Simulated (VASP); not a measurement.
# Cs2NaYBr6 (Fm-3m) in VASP: single point with r2SCAN

Aim: the single point of Cs2NaYBr6 with r2SCAN.

Everything below comes from runs of VASP 6.6.1. Logs are shortened: lines on timing, memory, paths and dates and some standing lists are left out, and cuts for length are marked.

## Step 1: The cell of the first run

Symmetry: Fm-3m, No. 225, cubic system. Conventional cell: a = 11.466 Å, b = 11.466 Å, c = 11.466 Å, α = 90.00°, β = 90.00°, γ = 90.00°. Na (site symmetry m-3m) has 6 Br at 2.93 Å within 3.9 Å. Br (site symmetry 4mm) has 1 Y at 2.80 Å and 1 Na at 2.93 Å within 3.7 Å. Within 3.7 Å of Y (site symmetry m-3m) lie 6 Br at 2.80 Å. Within 5.3 Å of Cs (site symmetry -43m) lie 12 Br at 4.05 Å and 4 Na at 4.96 Å and 4 Y at 4.96 Å.

## Step 2: Single point, r2SCAN

Input file POSCAR:

```
Cs2NaYBr6
1.0
    0.0000000000      5.7330758200      5.7330758200
    5.7330758200      0.0000000000      5.7330758200
    5.7330758200      5.7330758200      0.0000000000
Na Br Y Cs
1 6 1 2
Direct
    0.5000000000      0.5000000000      0.5000000000
    0.7554000000      0.2446000000      0.2446000000
    0.2446000000      0.7554000000      0.2446000000
    0.2446000000      0.7554000000      0.7554000000
    0.7554000000      0.2446000000      0.7554000000
    0.2446000000      0.2446000000      0.7554000000
    0.7554000000      0.7554000000      0.2446000000
    0.0000000000      0.0000000000      0.0000000000
    0.2500000000      0.2500000000      0.2500000000
    0.7500000000      0.7500000000      0.7500000000
```

Input file INCAR.step1:

```
ALGO = Normal ; EDIFF = 1E-4
ENCUT = 520 ; GGA = PE
ISMEAR = -1 ; LASPH = T
LCHARG = F ; LREAL = F
LWAVE = T ; NBANDS = 50
NELM = 80 ; PREC = Accurate
SIGMA = 0.0154
```

Input file INCAR.step2:

```
ALGO = Normal ; EDIFF = 1E-6
ENCUT = 520 ; ISIF = 2
ISMEAR = -1 ; ISTART = 1
LASPH = T ; LCHARG = T
LELF = T ; LMIXTAU = T
LREAL = F ; LVHAR = T
LWAVE = F ; METAGGA = R2SCAN
NBANDS = 50 ; NELM = 80
PREC = Accurate ; SIGMA = 0.0154
```

Input file KPOINTS:

```
k-points
0
Gamma
  4 4 4
```

Potentials or basis: VASP PAW PBE potentials, release 64 (Na_pv, Br, Y_sv, Cs_sv).

Started as:

```console
$ cat potpaw_PBE.64/Na_pv/POTCAR potpaw_PBE.64/Br/POTCAR potpaw_PBE.64/Y_sv/POTCAR potpaw_PBE.64/Cs_sv/POTCAR > POTCAR
$ cp INCAR.step1 INCAR
$ mpirun -np 1 vasp_std > vasp.out
$ cp INCAR.step2 INCAR
$ mpirun -np 1 vasp_std > vasp.out
```

OUTCAR:

```text
EDIFF = 1E-6
   ENCUT = 520
   ISIF = 2
   ISMEAR = -1
   ISTART = 1
   LASPH = T
   LREAL = F
   METAGGA = R2SCAN
   NELM = 80
   PREC = Accurate

 ion  position               nearest neighbor table
   1  0.500  0.500  0.500-
   2  0.755  0.245  0.245-   8 2.80
   3  0.245  0.755  0.245-   8 2.80
   4  0.245  0.755  0.755-   8 2.80
   5  0.755  0.245  0.755-   8 2.80
   6  0.245  0.245  0.755-   8 2.80
   7  0.755  0.755  0.245-   8 2.80
   8  0.000  0.000  0.000-   2 2.80   3 2.80   4 2.80   5 2.80   6 2.80   7 2.80
   9  0.250  0.250  0.250-
  10  0.750  0.750  0.750-

  LATTYP: Found a face centered cubic cell.
 ALAT       =    11.4661516400

  Lattice vectors:

 A1 = (   0.0000000000,   5.7330758200,   5.7330758200)
 A2 = (   5.7330758200,   0.0000000000,   5.7330758200)
 A3 = (   5.7330758200,   5.7330758200,   0.0000000000)

Analysis of symmetry for initial positions (statically):
=====================================================================
 Subroutine PRICEL returns:
 Original cell was already a primitive cell.

 Routine SETGRP: Setting up the symmetry group for a
 face centered cubic supercell.

 Subroutine GETGRP returns: Found 48 space group operations
 (whereof 48 operations were pure point group operations)
 out of a pool of 48 trial point group operations.

The static configuration has the point symmetry O_h .

Analysis of symmetry for dynamics (positions and initial velocities):
=====================================================================
 Subroutine PRICEL returns:
 Original cell was already a primitive cell.

 Routine SETGRP: Setting up the symmetry group for a
 face centered cubic supercell.

 Subroutine GETGRP returns: Found 48 space group operations
 (whereof 48 operations were pure point group operations)
 out of a pool of 48 trial point group operations.

The dynamic configuration has the point symmetry O_h .

 Subroutine INISYM returns: Found 48 space group operations
 (whereof 48 operations are pure point group operations),
 and found     1 'primitive' translations

----------------------------------------------------------------------------------------

                                     Primitive cell

  volume of cell :     376.8713

  direct lattice vectors                    reciprocal lattice vectors
     0.000000000  5.733075820  5.733075820    -0.087213220  0.087213220  0.087213220
     5.733075820  0.000000000  5.733075820     0.087213220 -0.087213220  0.087213220
     5.733075820  5.733075820  0.000000000     0.087213220  0.087213220 -0.087213220

  length of vectors
     8.107793579  8.107793579  8.107793579     0.151057727  0.151057727  0.151057727

  position of ions in fractional coordinates (direct lattice)
     0.500000000  0.500000000  0.500000000
     0.755400000  0.244600000  0.244600000
     0.244600000  0.755400000  0.244600000
     0.244600000  0.755400000  0.755400000
     0.755400000  0.244600000  0.755400000
     0.244600000  0.244600000  0.755400000
     0.755400000  0.755400000  0.244600000
     0.000000000  0.000000000  0.000000000
     0.250000000  0.250000000  0.250000000
     0.750000000  0.750000000  0.750000000

  ion indices of the primitive-cell ions
   primitive index   ion index
                 1           1
                 2           2
                 3           3
                 4           4
                 5           5
                 6           6
                 7           7
                 8           8
                 9           9
                10          10

----------------------------------------------------------------------------------------

 KPOINTS: k-points

Automatic generation of k-mesh.
 Grid dimensions read from file:
 generate k-points for:    4    4    4

 Generating k-lattice:

  Cartesian coordinates                     Fractional coordinates (reciprocal lattice)
    -0.021803305  0.021803305  0.021803305     0.250000000  0.000000000  0.000000000
     0.021803305 -0.021803305  0.021803305     0.000000000  0.250000000  0.000000000
     0.021803305  0.021803305 -0.021803305     0.000000000  0.000000000  0.250000000

  Length of vectors
     0.037764432  0.037764432  0.037764432

  Shift w.r.t. Gamma in fractional coordinates (k-lattice)
     0.000000000  0.000000000  0.000000000

 Subroutine IBZKPT returns following result:
 ===========================================

 Found      8 irreducible k-points:

 Following reciprocal coordinates:
            Coordinates               Weight
  0.000000  0.000000  0.000000      1.000000
  0.250000  0.000000  0.000000      8.000000
  0.500000  0.000000  0.000000      4.000000
  0.250000  0.250000  0.000000      6.000000
  0.500000  0.250000  0.000000     24.000000
 -0.250000  0.250000  0.000000     12.000000
  0.500000  0.500000  0.000000      3.000000
 -0.250000  0.500000  0.250000      6.000000
   k-points           NKPTS =      8   k-points in BZ     NKDIM =      8   number of bands    NBANDS=     50
   number of dos      NEDOS =    301   number of ions     NIONS =     10
   total plane-waves  NPLWV = 216000
   dimension x,y,z NGX =    60 NGY =   60 NGZ =   60
   dimension x,y,z NGXF=   120 NGYF=  120 NGZF=  120
   ions per type =               1   6   1   2
   NGX,Y,Z   is equivalent  to a cutoff of  12.30, 12.30, 12.30 a.u.
   NGXF,Y,Z  is equivalent  to a cutoff of  24.61, 24.61, 24.61 a.u.
 SYSTEM =  unknown system
   PREC   = accura    normal or accurate (medium, high low for compatibility)
   ISTART =      1    job   : 0-new  1-cont  2-samecut
   ICHARG =      0    charge: 1-file 2-atom 10-const
   ISPIN  =      1    spin polarized calculation?
   LNONCOLLINEAR =      F non collinear calculations
   LSORBIT =      F    spin-orbit coupling
   LASPH  =      T    aspherical Exc in radial PAW
   ENCUT  =  520.0 eV  38.22 Ry    6.18 a.u.  15.08 15.08 15.08*2*pi/ulx,y,z
   NELM   =     80;   NELMIN=  2; NELMDL=  0     # of ELM steps
   EDIFF  = 0.1E-05   stopping-criterion for ELM
   LREAL  =      F    real-space projection
   EDIFFG = 0.1E-04   stopping-criterion for IOM
   NSW    =      0    number of steps for IOM
   IBRION =     -1    ionic relax: 0-MD 1-quasi-New 2-CG
   NFREE  =      0    steps in history (QN), initial steepest desc. (CG)
   ISIF   =      2    stress and relaxation
   ISYM   =      2    0-nonsym 1-usesym 2-fastsym
   POTIM  = 0.5000    time-step for ionic-motion
   TEBEG  =    0.0;   TEEND  =   0.0 temperature during run
   PSTRESS=    0.0 pullay stress
   NELECT =      78.0000    total number of electrons
   NUPDOWN=      -1.0000    fix difference up-down
   EMIN   =  10.00;   EMAX   =-10.00  energy-range for DOS
   EFERMI =   0.00;   METHOD = LEGACY
   ISMEAR =    -1;   SIGMA  =   0.02  broadening in eV -4-tet -1-fermi 0-gaus
   EFERMI_NEDOS =   21; number of points for ismear=-14 and -15
   IALGO  =     38    algorithm
   IMIX   =      4    mixing-type and parameters
     AMIX     =   0.40;   BMIX     =  1.00
     AMIX_MAG =   1.60;   BMIX_MAG =  1.00
  volume/ion in A,a.u.               =      37.69       254.33
  Fermi-wavevector in a.u.,A,eV,Ry     =   0.968372  1.829957 12.758774  0.937743
  Thomas-Fermi vector in A             =   2.098335
   LORBIT       =      0    0 simple, 1 ext, 2 COOP (PROOUT), +10 PAW based schemes
   METAGGA = R2SCAN    functional components
   LHFCALC =     F    Hartree Fock is set to
   AEXX    =    0.0000 exact exchange contribution
   IVDW    =     0    specifies the selected vdW correction
   LEPSILON=     F    determine dielectric tensor
   LRPA    =     F    only Hartree local field effects (RPA)
 non-spin polarized calculation
  energy-cutoff  :      520.00
  volume of cell :      376.87
 maximum number of plane-waves:     10197
   NGX = 31   NGY = 31   NGZ = 31

 number of electron      77.9999996 magnetization

 Free energy of the ion-electron system (eV)
  ---------------------------------------------------
  ext. energy  EPLUGINS =         0.00000000
  ---------------------------------------------------
  free energy    TOTEN  =      -174.55356851 eV

  energy without entropy =     -174.55356851  energy(sigma->0) =     -174.55356851

 E-fermi :  -0.8142     XC(G=0):  -8.0234

 val. band max:       -1.1909230149   @ k =   0.0000   0.0000   0.0000
 cond. band min:       3.5296508621   @ k =   0.0000   0.0000   0.0000
 fundamental gap:      4.7205738770
 Fermi energy:        -0.8141644919

 k-point     1 :       0.0000    0.0000    0.0000
  band No.  band energies     occupation
      1     -43.9283      2.00000
      2     -23.8473      2.00000
      3     -23.8470      2.00000
      4     -23.8470      2.00000
      5     -23.2571      2.00000
      6     -23.2571      2.00000
[... 42 lines left out ...]
     49       5.7261      0.00000
     50       5.8061      0.00000

 k-point     2 :       0.2500    0.0000    0.0000
  band No.  band energies     occupation
      1     -43.9283      2.00000
      2     -23.8473      2.00000
      3     -23.8470      2.00000
      4     -23.8470      2.00000
      5     -23.2571      2.00000
      6     -23.2571      2.00000
[... 42 lines left out ...]
     49       6.0718      0.00000
     50       6.1218      0.00000

 k-point     3 :       0.5000    0.0000    0.0000
  band No.  band energies     occupation
      1     -43.9283      2.00000
      2     -23.8473      2.00000
      3     -23.8470      2.00000
      4     -23.8470      2.00000
      5     -23.2572      2.00000
      6     -23.2571      2.00000
[... 254 lines left out ...]
     49       6.5438      0.00000
     50       6.8664      0.00000

 k-point     8 :      -0.2500    0.5000    0.2500
  band No.  band energies     occupation
      1     -43.9283      2.00000
      2     -23.8473      2.00000
      3     -23.8470      2.00000
      4     -23.8470      2.00000
      5     -23.2571      2.00000
      6     -23.2571      2.00000
[... 42 lines left out ...]
     49       6.5167      0.00000
     50       6.5747      0.00000

------------------------ aborting loop because EDIFF is reached ----------------------------------------

  FORCE on cell =-STRESS in cart. coord.  units (eV):
  Direction    XX          YY          ZZ          XY          YZ          ZX
  --------------------------------------------------------------------------------------
  -------------------------------------------------------------------------------------
  Total       -1.6412084     -1.6412084     -1.6412084      0.0000000      0.0000000     -0.0000000
  in kB       -6.9772014     -6.9772014     -6.9772014      0.0000000      0.0000000     -0.0000000
  external PRESSURE =      -6.9772014 kB  Pullay stress =       0.0000000 kB

 VOLUME and BASIS-vectors are now :
 -----------------------------------------------------------------------------
  energy-cutoff  :      520.00
  volume of cell :      376.87
      direct lattice vectors                 reciprocal lattice vectors
     0.000000000  5.733075820  5.733075820    -0.087213220  0.087213220  0.087213220
     5.733075820  0.000000000  5.733075820     0.087213220 -0.087213220  0.087213220
     5.733075820  5.733075820  0.000000000     0.087213220  0.087213220 -0.087213220

 POSITION                                       TOTAL-FORCE (eV/Angst)
 -----------------------------------------------------------------------------------
      5.73308      5.73308      5.73308         0.000000      0.000000      0.000000
      2.80462      5.73308      5.73308        -0.075753      0.000000      0.000000
      5.73308      2.80462      5.73308         0.000000     -0.075753      0.000000
      8.66153      5.73308      5.73308         0.075753      0.000000      0.000000
      5.73308      8.66153      5.73308         0.000000      0.075753      0.000000
      5.73308      5.73308      2.80462         0.000000      0.000000     -0.075753
      5.73308      5.73308      8.66153         0.000000      0.000000      0.075753
      0.00000      0.00000      0.00000         0.000000      0.000000      0.000000
      2.86654      2.86654      2.86654         0.000000      0.000000      0.000000
      8.59961      8.59961      8.59961         0.000000      0.000000      0.000000
 -----------------------------------------------------------------------------------
    total drift:                                0.000000      0.000000      0.000000

  FREE ENERGIE OF THE ION-ELECTRON SYSTEM (eV)
  ---------------------------------------------------
  free  energy   TOTEN  =      -174.5535685145 eV

  energy  without entropy=     -174.5535685145  energy(sigma->0) =     -174.55356851
```

Run time: 9.7 min. Hardware: 1 thread of Intel Xeon Platinum 8259CL at 2.50GHz (Skylake/Cascade Lake), shared host; peak memory 0.64 GiB.

What came out:

* Free energy: -174.5536 eV
* Pressure: -0.7 GPa
* Largest force: 0.076 eV/Å
* Band gap on the k mesh: 4.72 eV

Forces in eV/Å, atoms in the order of the input:
```
Na   0.000  0.000  0.000
Br  -0.076  0.000  0.000
Br   0.000 -0.076  0.000
Br   0.076  0.000  0.000
Br   0.000  0.076  0.000
Br   0.000  0.000 -0.076
Br   0.000  0.000  0.076
Y    0.000  0.000  0.000
Cs   0.000  0.000  0.000
Cs   0.000  0.000  0.000
```

Caveat: the PAW data sets were made with another functional, which shifts forces and pressure a little; spin-orbit coupling is left out, which moves the levels of the heavy elements. A k mesh can miss the band edges.
